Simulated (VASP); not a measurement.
# B16P15 (a cell with a defect) in VASP: notebook, part 2 of 2

VASP 6.6.1. The steps go on from the part before.

### Step 4. Single point, LDA

File INCAR:

```
ALGO     = Normal         # electronic algorithm
EDIFF    = 1E-6           # SCF threshold, eV
ENCUT    = 420            # plane-wave cutoff, eV
GGA      = CA             # functional
GGA_COMPAT= F            
ISIF     = 2              # what is computed and relaxed
ISMEAR   = -1             # smearing method
LASPH    = T              # aspherical terms in the spheres
LCHARG   = F              # write CHGCAR
LREAL    = Auto         
LWAVE    = F              # write WAVECAR
NBANDS   = 82             # bands
NELECT   = 120.0        
NELM     = 120            # most SCF steps
PREC     = Accurate       # precision mode
SIGMA    = 0.01           # smearing width, eV
```

File KPOINTS:

```
Automatic mesh
0
Gamma
  1 1 1
  0.25 0.25 0.25
```

File POSCAR:

```
B16P15
1.0
   -4.5480984036      4.5480984036     -4.5480984036
    4.5480984036      4.5480984036      4.5480984036
    4.5480984036     -4.5480984036     -4.5480984036
B P
16 15
Direct
   -0.0036095938     -0.0036119634     -0.0050546104
    0.0016526901      0.2470856222      0.7494478788
    0.0016004677      0.4989516016      0.4975259233
   -0.0037311816      0.7442987770      0.2467551375
    0.2470025940      0.0016628354      0.7494009175
    0.1935250101      0.1935651776      0.4439671583
    0.2470350095      0.4990393186      0.2521349887
    0.2535749130      0.7508584141      0.0013427381
    0.4989265290      0.0016483731      0.4974270858
    0.4989975643      0.2470445837      0.2519943558
    0.4989623669      0.4989631954      0.0547635611
    0.4989645031      0.8044776595      0.7494872145
    0.7443511027     -0.0037424467      0.2467685344
    0.7509089682      0.2535140676      0.0013781703
    0.8044122596      0.4989868357      0.7494473034
    0.7509245100      0.7509925492      0.5041019782
   -0.0010290989     -0.0009762330      0.7495040689
   -0.0045828298      0.2495626521      0.5000095795
   -0.0010775169      0.4989346155      0.2494426012
    0.0025586046      0.7531274599      0.0036243059
    0.2494625842     -0.0046141799      0.4999371696
    0.2496442305      0.2496906290      0.2459826316
    0.2448714439      0.4989974875     -0.0010840060
    0.2448401471      0.7484449442      0.7494700582
    0.4989747299     -0.0009641453      0.2494436282
    0.4989564947      0.2448815342     -0.0012549605
    0.4989526329      0.7484810209      0.4953574999
    0.7530656336      0.0024253400      0.0035743607
    0.7483641629      0.2448462006      0.7494323800
    0.7483565034      0.4990169422      0.4953268866
    0.7530764844      0.7530779909      0.2530416201
```

Potentials or basis: VASP PAW LDA potentials, release 64 (B, P).

Command:

```sh
> cat potpaw_LDA.64/B/POTCAR potpaw_LDA.64/P/POTCAR > POTCAR
> mpirun -np 1 vasp_std > vasp.out
```

OUTCAR:

```text
EDIFF = 1E-6
   ENCUT = 420
   GGA = CA
   ISIF = 2
   ISMEAR = -1
   LASPH = T
   LREAL = Auto
   NELECT = 120.0
   NELM = 120
   PREC = Accurate

 ion  position               nearest neighbor table
   1  0.996  0.996  0.995-  17 1.95  20 1.96  28 1.96  22 1.99
   2  0.002  0.247  0.749-  17 1.95  18 1.96  23 1.96  29 1.99
   3  0.002  0.499  0.498-  19 1.95  18 1.96  24 1.96  30 1.99
   4  0.996  0.744  0.247-  19 1.95  20 1.96  31 1.96  21 1.99
   5  0.247  0.002  0.749-  17 1.95  26 1.96  21 1.96  24 1.99
   6  0.194  0.194  0.444-  22 1.90  18 1.90  21 1.90
   7  0.247  0.499  0.252-  19 1.95  22 1.96  27 1.96  23 1.99
   8  0.254  0.751  0.001-  25 1.95  23 1.96  24 1.96  20 1.99
   9  0.499  0.002  0.497-  25 1.95  21 1.96  29 1.96  27 1.99
  10  0.499  0.247  0.252-  25 1.95  30 1.96  22 1.96  26 1.99
  11  0.499  0.499  0.055-  26 1.90  23 1.90  31 1.90
  12  0.499  0.804  0.749-  28 1.90  24 1.90  27 1.90
  13  0.744  0.996  0.247-  25 1.95  28 1.96  31 1.96  18 1.99
  14  0.751  0.254  0.001-  19 1.95  26 1.96  29 1.96  28 1.99
  15  0.804  0.499  0.749-  30 1.90  29 1.90  20 1.90
  16  0.751  0.751  0.504-  17 1.95  30 1.96  27 1.96  31 1.99
  17  0.999  0.999  0.750-  16 1.95   1 1.95   5 1.95   2 1.95
  18  0.995  0.250  0.500-   6 1.90   3 1.96   2 1.96  13 1.99
  19  0.999  0.499  0.249-   4 1.95  14 1.95   7 1.95   3 1.95
  20  0.003  0.753  0.004-  15 1.90   4 1.96   1 1.96   8 1.99
  21  0.249  0.995  0.500-   6 1.90   5 1.96   9 1.96   4 1.99
[... 8 lines left out ...]
  30  0.748  0.499  0.495-  15 1.90  16 1.96  10 1.96   3 1.99
  31  0.753  0.753  0.253-  11 1.90  13 1.96   4 1.96  16 1.99

  LATTYP: Found a body centered cubic cell.
 ALAT       =     9.0961968072

  Lattice vectors:

 A1 = (  -4.5480984036,   4.5480984036,  -4.5480984036)
 A2 = (   4.5480984036,   4.5480984036,   4.5480984036)
 A3 = (   4.5480984036,  -4.5480984036,  -4.5480984036)

Analysis of symmetry for initial positions (statically):
=====================================================================
 Subroutine PRICEL returns:
 Original cell was already a primitive cell.

 Routine SETGRP: Setting up the symmetry group for a
 body centered cubic supercell.

 Subroutine GETGRP returns: Found  1 space group operations
 (whereof  1 operations were pure point group operations)
 out of a pool of 48 trial point group operations.

The static configuration has the point symmetry C_1 .

Analysis of symmetry for dynamics (positions and initial velocities):
=====================================================================
 Subroutine PRICEL returns:
 Original cell was already a primitive cell.

 Routine SETGRP: Setting up the symmetry group for a
 body centered cubic supercell.

 Subroutine GETGRP returns: Found  1 space group operations
 (whereof  1 operations were pure point group operations)
 out of a pool of 48 trial point group operations.

The dynamic configuration has the point symmetry C_1 .

 Subroutine INISYM returns: Found  1 space group operations
 (whereof  1 operations are pure point group operations),
 and found     1 'primitive' translations

----------------------------------------------------------------------------------------

                                     Primitive cell

  volume of cell :     376.3133
[... 99 lines left out ...]

 Found      1 irreducible k-points:

 Following reciprocal coordinates:
            Coordinates               Weight
  0.250000  0.250000  0.250000      2.000000
   k-points           NKPTS =      1   k-points in BZ     NKDIM =      1   number of bands    NBANDS=     82
   number of dos      NEDOS =    301   number of ions     NIONS =     31
   total plane-waves  NPLWV = 157464
   dimension x,y,z NGX =    54 NGY =   54 NGZ =   54
   dimension x,y,z NGXF=   108 NGYF=  108 NGZF=  108
   ions per type =              16  15
   NGX,Y,Z   is equivalent  to a cutoff of  11.40, 11.40, 11.40 a.u.
   NGXF,Y,Z  is equivalent  to a cutoff of  22.79, 22.79, 22.79 a.u.
 SYSTEM =  unknown system
   PREC   = accura    normal or accurate (medium, high low for compatibility)
   ISTART =      0    job   : 0-new  1-cont  2-samecut
   ICHARG =      2    charge: 1-file 2-atom 10-const
   ISPIN  =      1    spin polarized calculation?
   LNONCOLLINEAR =      F non collinear calculations
   LSORBIT =      F    spin-orbit coupling
   LASPH  =      T    aspherical Exc in radial PAW
   ENCUT  =  420.0 eV  30.87 Ry    5.56 a.u.  13.16 13.16 13.16*2*pi/ulx,y,z
   NELM   =    120;   NELMIN=  2; NELMDL= -5     # of ELM steps
   EDIFF  = 0.1E-05   stopping-criterion for ELM
   LREAL  =      T    real-space projection
   EDIFFG = 0.1E-04   stopping-criterion for IOM
   NSW    =      0    number of steps for IOM
   IBRION =     -1    ionic relax: 0-MD 1-quasi-New 2-CG
   NFREE  =      0    steps in history (QN), initial steepest desc. (CG)
   ISIF   =      2    stress and relaxation
   ISYM   =      2    0-nonsym 1-usesym 2-fastsym
   POTIM  = 0.5000    time-step for ionic-motion
   TEBEG  =    0.0;   TEEND  =   0.0 temperature during run
   PSTRESS=    0.0 pullay stress
   NELECT =     120.0000    total number of electrons
   NUPDOWN=      -1.0000    fix difference up-down
   EMIN   =  10.00;   EMAX   =-10.00  energy-range for DOS
   EFERMI =   0.00;   METHOD = LEGACY
   ISMEAR =    -1;   SIGMA  =   0.01  broadening in eV -4-tet -1-fermi 0-gaus
   EFERMI_NEDOS =   21; number of points for ismear=-14 and -15
   IALGO  =     38    algorithm
   IMIX   =      4    mixing-type and parameters
     AMIX     =   0.40;   BMIX     =  1.00
     AMIX_MAG =   1.60;   BMIX_MAG =  1.00
  volume/ion in A,a.u.               =      12.14        81.92
  Fermi-wavevector in a.u.,A,eV,Ry     =   1.118456  2.113575 17.020110  1.250943
  Thomas-Fermi vector in A             =   2.255087
   LORBIT       =      0    0 simple, 1 ext, 2 COOP (PROOUT), +10 PAW based schemes
   GGA     = CA    functional components
   LHFCALC =     F    Hartree Fock is set to
   AEXX    =    0.0000 exact exchange contribution
   IVDW    =     0    specifies the selected vdW correction
   LEPSILON=     F    determine dielectric tensor
   LRPA    =     F    only Hartree local field effects (RPA)
 non-spin polarized calculation
  energy-cutoff  :      420.00
  volume of cell :      376.31
 maximum number of plane-waves:      7416
 NGX is ok and might be reduce to    54
   NGX = 27   NGY = 27   NGZ = 27

 number of electron     119.9999995 magnetization

 Free energy of the ion-electron system (eV)
  ---------------------------------------------------
  ext. energy  EPLUGINS =         0.00000000
  ---------------------------------------------------
  free energy    TOTEN  =      -236.89241601 eV

  energy without entropy =     -236.89241601  energy(sigma->0) =     -236.89241601

 E-fermi :   5.9901     XC(G=0): -10.6797

 val. band max:        5.6836508962   @ k =   0.2500   0.2500   0.2500
 cond. band min:       6.3168053570   @ k =   0.2500   0.2500   0.2500
 fundamental gap:      0.6331544608
 Fermi energy:         5.9900970845

 k-point     1 :       0.2500    0.2500    0.2500
  band No.  band energies     occupation
      1      -7.4498      2.00000
      2      -7.4496      2.00000
      3      -7.4493      2.00000
      4      -6.9791      2.00000
      5      -4.9110      2.00000
      6      -4.9108      2.00000
[... 64 lines left out ...]
     71       9.8448      0.00000
     72       9.8452      0.00000
 [bands above 72 left out]

------------------------ aborting loop because EDIFF is reached ----------------------------------------

  FORCE on cell =-STRESS in cart. coord.  units (eV):
  Direction    XX          YY          ZZ          XY          YZ          ZX
  --------------------------------------------------------------------------------------
  -------------------------------------------------------------------------------------
  Total      -37.6749574    -37.6732630    -37.6739402      0.0084695      0.0126203      0.0014409
  in kB     -160.4034862   -160.3962720   -160.3991555      0.0360594      0.0537318      0.0061347
  external PRESSURE =    -160.3996379 kB  Pullay stress =       0.0000000 kB

 VOLUME and BASIS-vectors are now :
 -----------------------------------------------------------------------------
  energy-cutoff  :      420.00
  volume of cell :      376.31
      direct lattice vectors                 reciprocal lattice vectors
    -4.548098404  4.548098404 -4.548098404     0.000000000  0.109936056 -0.109936056
     4.548098404  4.548098404  4.548098404     0.109936056  0.109936056  0.000000000
     4.548098404 -4.548098404 -4.548098404     0.109936056  0.000000000 -0.109936056

 POSITION                                       TOTAL-FORCE (eV/Angst)
 -----------------------------------------------------------------------------------
      4.52510      4.53824     -4.52512        -0.004496     -0.002614      0.005313
      4.52482     -2.27728     -2.29231        -0.002436     -0.005697     -0.004787
      4.52480      0.01376     -0.00079        -0.000118      0.008631      0.004073
     -0.02372      6.79401     -2.26825         0.001208     -0.003782      0.001382
      2.29252     -2.27739     -4.52418         0.003055     -0.003554      0.003127
      2.01939     -0.25868     -2.01902        -0.059304     -0.062756      0.059081
[... 23 lines left out ...]
      1.11877      3.42038     -3.38682        -0.008700      0.005537     -0.025460
      1.15087      5.69928     -1.15085         0.000789     -0.018337     -0.002748
 -----------------------------------------------------------------------------------
    total drift:                                0.002849     -0.000250     -0.003437

  FREE ENERGIE OF THE ION-ELECTRON SYSTEM (eV)
  ---------------------------------------------------
  free  energy   TOTEN  =      -236.8924160089 eV

  energy  without entropy=     -236.8924160089  energy(sigma->0) =     -236.89241601
```

Wall time 1.9 min (1 thread of Intel Xeon 8259CL, shared host); peak memory 0.29 GiB.

What came out:

| Quantity | Value |
| --- | --- |
| Free energy | -236.8924 eV |
| Largest force | 0.112 eV/Å |

Forces on the atoms (eV/Å):
```
B   -0.004 -0.003  0.005
B   -0.002 -0.006 -0.005
B    0.000  0.009  0.004
B    0.001 -0.004  0.001
B    0.003 -0.004  0.003
B   -0.059 -0.063  0.059
B    0.004 -0.004 -0.001
B    0.013  0.007 -0.004
B    0.006  0.002  0.000
B    0.010 -0.005 -0.002
B    0.067 -0.063 -0.064
B    0.058  0.059  0.062
B    0.007 -0.004  0.003
B    0.003  0.003  0.003
B   -0.058  0.061 -0.061
B    0.004 -0.005 -0.003
P    0.000  0.004 -0.001
P   -0.024 -0.006  0.003
P   -0.001  0.000 -0.003
P   -0.029  0.004 -0.001
P   -0.005 -0.002  0.021
P   -0.011 -0.023  0.005
P    0.000 -0.004 -0.018
P    0.000  0.021  0.006
P   -0.011 -0.001  0.001
P    0.019 -0.008 -0.010
P    0.019  0.008  0.005
P    0.007  0.011  0.021
P   -0.006  0.026 -0.005
P   -0.009  0.006 -0.025
P    0.001 -0.018 -0.003
```

Levels at points of the mesh, in eV from the Fermi level:
```tsv
k point	band 58	band 59	band 60	band 61	band 62	band 63
(0.25, 0.25, 0.25)	-0.31	-0.31	-0.31	0.33	2.01	2.01
```

Caveat: the k points lie up to 0.98 Å⁻¹ apart, too coarse for converged energies, forces and pressures; the cell carries a net charge on a neutralising background, which shifts energy and pressure; the cell is charged against a uniform background, so pressure and absolute levels hang on convention.
